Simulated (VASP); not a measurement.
# PrFePO (P4/nmm) in VASP: reference runs

Reference runs on PrFePO: the cell as given.

All numbers are computed with VASP 6.6.1; they aren't measurements. Logs are shortened: lines on timing, memory, paths and dates and some standing lists are left out, and cuts for length are marked.

### 1 The crystal as given

It takes space group P4/nmm (No. 129, tetragonal). Conventional cell: a = 3.950 Å, b = 3.950 Å, c = 8.854 Å, α = 90.00°, β = 90.00°, γ = 90.00°. Pr (site symmetry 4mm) has 4 O at 2.34 Å as nearest neighbours. Fe (site symmetry -4m2) has 4 P at 2.40 Å as nearest neighbours. P (site symmetry 4mm) is surrounded by 4 Fe at 2.40 Å. Around O (site symmetry -4m2) lie 4 Pr at 2.34 Å.

The cell is a database's computed one.

### 2 Single point, PBE, collinear spin, ferromagnetic start

Input file INCAR:

```
SYSTEM = PrFePO
  ALGO = Normal
  EDIFF = 1E-7
  ENCUT = 520
  GGA = PE
  ISIF = 2
  ISMEAR = -1
  ISPIN = 2
  LASPH = .True.
  LCHARG = .False.
  LMAXMIX = 6
  LORBIT = 11
  LREAL = .False.
  LWAVE = .False.
  MAGMOM = 2 2 3 3 0 0 0 0
  NBANDS = 46
  NELM = 120
  PREC = Accurate
  SIGMA = 0.05
```

Input file KPOINTS:

```
k-points
0
Gamma
  7 7 3
  0 0 0
```

Input file POSCAR:

```
PrFePO
1.0
    3.9495460000      0.0000000000      0.0000000000
    0.0000000000      3.9495460000      0.0000000000
    0.0000000000      0.0000000000      8.8543180000
Pr Fe P O
2 2 2 2
Direct
    0.5000000000      0.0000000000      0.1416250000
    0.0000000000      0.5000000000      0.8583750000
    0.0000000000      0.0000000000      0.5000000000
    0.5000000000      0.5000000000      0.5000000000
    0.5000000000      0.0000000000      0.6531350000
    0.0000000000      0.5000000000      0.3468650000
    0.0000000000      0.0000000000      0.0000000000
    0.5000000000      0.5000000000      0.0000000000
```

Potentials or basis: VASP PAW PBE potentials, release 64 (Pr, Fe, P, O).

The run is started by

```console
$ cat potpaw_PBE.64/Pr/POTCAR potpaw_PBE.64/Fe/POTCAR potpaw_PBE.64/P/POTCAR potpaw_PBE.64/O/POTCAR > POTCAR
$ mpirun -np 1 vasp_std > vasp.out
```

OUTCAR:

```text
SYSTEM = PrFePO
   EDIFF = 1E-7
   ENCUT = 520
   GGA = PE
   ISIF = 2
   ISMEAR = -1
   ISPIN = 2
   LASPH = .True.
   LORBIT = 11
   LREAL = .False.
   NELM = 120
   PREC = Accurate

 ion  position               nearest neighbor table
   1  0.500  0.000  0.142-   7 2.34   8 2.34   8 2.34   7 2.34
   2  0.000  0.500  0.858-   7 2.34   8 2.34   7 2.34   8 2.34
   3  0.000  0.000  0.500-   5 2.40   6 2.40   6 2.40   5 2.40   4 2.79   4 2.79   4 2.79   4 2.79

   4  0.500  0.500  0.500-   5 2.40   6 2.40   5 2.40   6 2.40   3 2.79   3 2.79   3 2.79   3 2.79

   5  0.500  0.000  0.653-   3 2.40   4 2.40   4 2.40   3 2.40
   6  0.000  0.500  0.347-   3 2.40   4 2.40   3 2.40   4 2.40
   7  0.000  0.000  0.000-   1 2.34   2 2.34   2 2.34   1 2.34
   8  0.500  0.500  0.000-   1 2.34   2 2.34   1 2.34   2 2.34

  LATTYP: Found a simple tetragonal cell.
 ALAT       =     3.9495460000
 C/A-ratio  =     2.2418571654

  Lattice vectors:

 A1 = (   3.9495460000,   0.0000000000,   0.0000000000)
 A2 = (   0.0000000000,   3.9495460000,   0.0000000000)
 A3 = (   0.0000000000,   0.0000000000,   8.8543180000)

Analysis of symmetry for initial positions (statically):
=====================================================================
 Subroutine PRICEL returns:
 Original cell was already a primitive cell.

 Routine SETGRP: Setting up the symmetry group for a
 simple tetragonal supercell.

 Subroutine GETGRP returns: Found 16 space group operations
 (whereof  8 operations were pure point group operations)
 out of a pool of 16 trial point group operations.

The static configuration has the point symmetry D_2d.
 The point group associated with its full space group is D_4h.

Analysis of symmetry for dynamics (positions and initial velocities):
=====================================================================
 Subroutine PRICEL returns:
 Original cell was already a primitive cell.

 Routine SETGRP: Setting up the symmetry group for a
 simple tetragonal supercell.

 Subroutine GETGRP returns: Found 16 space group operations
 (whereof  8 operations were pure point group operations)
 out of a pool of 16 trial point group operations.

The dynamic configuration has the point symmetry D_2d.
 The point group associated with its full space group is D_4h.

Analysis of structural, dynamic, and magnetic symmetry:
=====================================================================
 Subroutine PRICEL returns:
 Original cell was already a primitive cell.

 Routine SETGRP: Setting up the symmetry group for a
 simple tetragonal supercell.

 Subroutine GETGRP returns: Found 16 space group operations
 (whereof  8 operations were pure point group operations)
 out of a pool of 16 trial point group operations.

The overall configuration has the point symmetry D_2d.
 The point group associated with its full space group is D_4h.

 Subroutine INISYM returns: Found 16 space group operations
 (whereof  8 operations are pure point group operations),
 and found     1 'primitive' translations

----------------------------------------------------------------------------------------

                                     Primitive cell

  volume of cell :     138.1177

  direct lattice vectors                    reciprocal lattice vectors
     3.949546000  0.000000000  0.000000000     0.253193658  0.000000000  0.000000000
     0.000000000  3.949546000  0.000000000     0.000000000  0.253193658  0.000000000
     0.000000000  0.000000000  8.854318000     0.000000000  0.000000000  0.112939246

  length of vectors
     3.949546000  3.949546000  8.854318000     0.253193658  0.253193658  0.112939246

  position of ions in fractional coordinates (direct lattice)
     0.500000000  0.000000000  0.141625000
     0.000000000  0.500000000  0.858375000
     0.000000000  0.000000000  0.500000000
     0.500000000  0.500000000  0.500000000
     0.500000000  0.000000000  0.653135000
     0.000000000  0.500000000  0.346865000
     0.000000000  0.000000000  0.000000000
     0.500000000  0.500000000  0.000000000

  ion indices of the primitive-cell ions
   primitive index   ion index
                 1           1
                 2           2
                 3           3
                 4           4
                 5           5
                 6           6
                 7           7
                 8           8

----------------------------------------------------------------------------------------

 KPOINTS: k-points

Automatic generation of k-mesh.
 Grid dimensions read from file:
 generate k-points for:    7    7    3

 Generating k-lattice:

  Cartesian coordinates                     Fractional coordinates (reciprocal lattice)
     0.036170523  0.000000000  0.000000000     0.142857143  0.000000000  0.000000000
     0.000000000  0.036170523  0.000000000     0.000000000  0.142857143  0.000000000
     0.000000000  0.000000000  0.037646415     0.000000000  0.000000000  0.333333333

  Length of vectors
     0.036170523  0.036170523  0.037646415

  Shift w.r.t. Gamma in fractional coordinates (k-lattice)
     0.000000000  0.000000000  0.000000000

 Subroutine IBZKPT returns following result:
 ===========================================

 Found     20 irreducible k-points:

 Following reciprocal coordinates:
            Coordinates               Weight
  0.000000  0.000000  0.000000      1.000000
  0.142857  0.000000  0.000000      4.000000
  0.285714  0.000000  0.000000      4.000000
  0.428571  0.000000  0.000000      4.000000
  0.142857  0.142857  0.000000      4.000000
  0.285714  0.142857  0.000000      8.000000
[... 12 lines left out ...]
  0.428571  0.285714  0.333333     16.000000
  0.428571  0.428571  0.333333      8.000000
   k-points           NKPTS =     20   k-points in BZ     NKDIM =     20   number of bands    NBANDS=     46
   number of dos      NEDOS =    301   number of ions     NIONS =      8
   total plane-waves  NPLWV =  63000
   dimension x,y,z NGX =    30 NGY =   30 NGZ =   70
   dimension x,y,z NGXF=    60 NGYF=   60 NGZF=  140
   ions per type =               2   2   2   2
   NGX,Y,Z   is equivalent  to a cutoff of  12.63, 12.63, 13.14 a.u.
   NGXF,Y,Z  is equivalent  to a cutoff of  25.26, 25.26, 26.29 a.u.
 SYSTEM =  PrFePO
   PREC   = accura    normal or accurate (medium, high low for compatibility)
   ISTART =      0    job   : 0-new  1-cont  2-samecut
   ICHARG =      2    charge: 1-file 2-atom 10-const
   ISPIN  =      2    spin polarized calculation?
   LNONCOLLINEAR =      F non collinear calculations
   LSORBIT =      F    spin-orbit coupling
   LASPH  =      T    aspherical Exc in radial PAW
   ENCUT  =  520.0 eV  38.22 Ry    6.18 a.u.   7.34  7.34 16.46*2*pi/ulx,y,z
   NELM   =    120;   NELMIN=  2; NELMDL= -5     # of ELM steps
   EDIFF  = 0.1E-06   stopping-criterion for ELM
   LREAL  =      F    real-space projection
   EDIFFG = 0.1E-05   stopping-criterion for IOM
   NSW    =      0    number of steps for IOM
   IBRION =     -1    ionic relax: 0-MD 1-quasi-New 2-CG
   NFREE  =      0    steps in history (QN), initial steepest desc. (CG)
   ISIF   =      2    stress and relaxation
   ISYM   =      2    0-nonsym 1-usesym 2-fastsym
   POTIM  = 0.5000    time-step for ionic-motion
   TEBEG  =    0.0;   TEEND  =   0.0 temperature during run
   PSTRESS=    0.0 pullay stress
   NELECT =      64.0000    total number of electrons
   NUPDOWN=      -1.0000    fix difference up-down
   EMIN   =  10.00;   EMAX   =-10.00  energy-range for DOS
   EFERMI =   0.00;   METHOD = LEGACY
   ISMEAR =    -1;   SIGMA  =   0.05  broadening in eV -4-tet -1-fermi 0-gaus
   EFERMI_NEDOS =   21; number of points for ismear=-14 and -15
   IALGO  =     38    algorithm
   IMIX   =      4    mixing-type and parameters
     AMIX     =   0.40;   BMIX     =  1.00
     AMIX_MAG =   1.60;   BMIX_MAG =  1.00
  volume/ion in A,a.u.               =      17.26       116.51
  Fermi-wavevector in a.u.,A,eV,Ry     =   1.266830  2.393962 21.835421  1.604858
  Thomas-Fermi vector in A             =   2.400010
   LORBIT       =     11    0 simple, 1 ext, 2 COOP (PROOUT), +10 PAW based schemes
   GGA     = PE    functional components
   LHFCALC =     F    Hartree Fock is set to
   AEXX    =    0.0000 exact exchange contribution
   IVDW    =     0    specifies the selected vdW correction
   LEPSILON=     F    determine dielectric tensor
   LRPA    =     F    only Hartree local field effects (RPA)
 spin polarized calculation
  energy-cutoff  :      520.00
  volume of cell :      138.12
 maximum number of plane-waves:      3793
 NGX is ok and might be reduce to    30
   NGX = 15   NGY = 15   NGZ = 33

 number of electron      64.0000000 magnetization      10.0000000

 number of electron      64.0000008 magnetization       7.1258009

 Free energy of the ion-electron system (eV)
  ---------------------------------------------------
  ext. energy  EPLUGINS =         0.00000000
  ---------------------------------------------------
  free energy    TOTEN  =       -62.82171827 eV

  energy without entropy =      -62.67418708  energy(sigma->0) =      -62.74795268

 E-fermi :   6.0850     XC(G=0): -10.7673

 val. band max:        6.0840303809   @ k =   0.1429   0.0000   0.0000
 cond. band min:       6.0857125397   @ k =   0.4286   0.4286   0.3333
 fundamental gap:      0.0016821589
 Fermi energy:         6.0850213204

 spin component 1

 k-point     1 :       0.0000    0.0000    0.0000
  band No.  band energies     occupation
      1     -29.7661      1.00000
      2     -29.6340      1.00000
      3     -14.1247      1.00000
      4     -12.0450      1.00000
      5     -11.8299      1.00000
      6     -11.8299      1.00000
[... 36 lines left out ...]
     43       6.8235      0.00000
     44       6.8412      0.00000
[... 851 lines left out ...]
      3     -14.3624      1.00000
      4     -14.3196      1.00000
      5     -11.8732      1.00000
      6     -11.8133      1.00000
[... 36 lines left out ...]
     43       6.6819      0.00001
     44       6.6922      0.00001
 Fermi energy:         6.0850213204

 spin component 2

 k-point     1 :       0.0000    0.0000    0.0000
  band No.  band energies     occupation
      1     -28.8741      1.00000
      2     -28.7255      1.00000
      3     -13.9329      1.00000
      4     -12.1542      1.00000
      5     -11.2114      1.00000
      6     -11.2114      1.00000
[... 36 lines left out ...]
     43       7.7504      0.00000
     44       7.9722      0.00000
[... 851 lines left out ...]
      3     -14.1939      1.00000
      4     -14.1520      1.00000
      5     -11.2480      1.00000
      6     -11.1893      1.00000
[... 36 lines left out ...]
     43       7.8263      0.00000
     44       7.8367      0.00000
 [bands above 44 left out]

------------------------ aborting loop because EDIFF is reached ----------------------------------------

  FORCE on cell =-STRESS in cart. coord.  units (eV):
  Direction    XX          YY          ZZ          XY          YZ          ZX
  --------------------------------------------------------------------------------------
  -------------------------------------------------------------------------------------
  Total       -8.8302216     -8.8302216     -8.7032613      0.0000000      0.0000000      0.0000000
  in kB     -102.4313080   -102.4313080   -100.9585578      0.0000000      0.0000000      0.0000000
  external PRESSURE =    -101.9403913 kB  Pullay stress =       0.0000000 kB

 VOLUME and BASIS-vectors are now :
 -----------------------------------------------------------------------------
  energy-cutoff  :      520.00
  volume of cell :      138.12
      direct lattice vectors                 reciprocal lattice vectors
     3.949546000  0.000000000  0.000000000     0.253193658  0.000000000  0.000000000
     0.000000000  3.949546000  0.000000000     0.000000000  0.253193658  0.000000000
     0.000000000  0.000000000  8.854318000     0.000000000  0.000000000  0.112939246

 POSITION                                       TOTAL-FORCE (eV/Angst)
 -----------------------------------------------------------------------------------
      1.97477      0.00000      1.25399         0.000000      0.000000     -0.141433
      0.00000      1.97477      7.60033        -0.000000      0.000000      0.141433
      0.00000      0.00000      4.42716        -0.000000      0.000000      0.000000
      1.97477      1.97477      4.42716         0.000000     -0.000000      0.000000
      1.97477      0.00000      5.78306         0.000000      0.000000     -1.086326
      0.00000      1.97477      3.07125         0.000000     -0.000000      1.086326
      0.00000      0.00000      0.00000         0.000000     -0.000000      0.000000
      1.97477      1.97477      0.00000         0.000000      0.000000      0.000000
 -----------------------------------------------------------------------------------
    total drift:                                0.000000      0.000000      0.000000

  FREE ENERGIE OF THE ION-ELECTRON SYSTEM (eV)
  ---------------------------------------------------
  free  energy   TOTEN  =       -62.8217182723 eV

  energy  without entropy=      -62.6741870820  energy(sigma->0) =      -62.74795268

 total charge

# of ion       s       p       d       f       tot
--------------------------------------------------
    1        1.956   5.382   0.465   2.116   9.919
    2        1.956   5.382   0.465   2.116   9.919
    3        0.376   0.427   6.277   0.000   7.079
    4        0.376   0.427   6.277   0.000   7.079
    5        1.029   1.422   0.000   0.000   2.451
    6        1.029   1.422   0.000   0.000   2.451
    7        1.570   3.453   0.000   0.000   5.023
    8        1.570   3.453   0.000   0.000   5.023
--------------------------------------------------
tot          9.862  21.367  13.483   4.231  48.944

 magnetization (x)

# of ion       s       p       d       f       tot
--------------------------------------------------
    1       -0.017  -0.041   0.025   1.880   1.847
    2       -0.017  -0.041   0.025   1.880   1.847
    3        0.010   0.009   1.693   0.000   1.712
    4        0.010   0.009   1.693   0.000   1.712
    5       -0.005  -0.088   0.000   0.000  -0.093
    6       -0.005  -0.088   0.000   0.000  -0.093
    7       -0.003  -0.063   0.000   0.000  -0.066
    8       -0.003  -0.063   0.000   0.000  -0.066
--------------------------------------------------
tot         -0.028  -0.368   3.436   3.761   6.800
```

Wall time 15 min (1 thread of Intel Xeon Platinum 8488C (Sapphire Rapids), shared host); peak memory 0.43 GiB.

What came out:

- Free energy: -62.8217 eV
- Pressure: -10.2 GPa
- Largest force: 1.086 eV/Å
- Band gap on the k mesh: none (metal or under the smearing width)
- Net moment: 7.13 μB per cell
- Site moments: Pr +1.85; Fe +1.71; P -0.09; O -0.07 μB
- Valence electrons inside the program's atomic spheres: Pr 9.92; Fe 7.08; P 2.45; O 5.02

Forces in eV/Å, atoms in the order of the input:
```
Pr   0.000  0.000 -0.141
Pr   0.000  0.000  0.141
Fe   0.000  0.000  0.000
Fe   0.000  0.000  0.000
P    0.000  0.000 -1.086
P    0.000  0.000  1.086
O    0.000  0.000  0.000
O    0.000  0.000  0.000
```

Caveat: the magnetic or orbital state may not be the lowest; spin-orbit coupling is left out, which moves the levels of the heavy elements; without U or exact exchange the f levels are misplaced, which can close gaps and shift moments and volumes; only a ferromagnetic start was run, and an antiferromagnetic order may lie lower in energy; forces of over 1 eV/Å show positions far from the minimum, so gaps and moduli don't describe the material at rest.
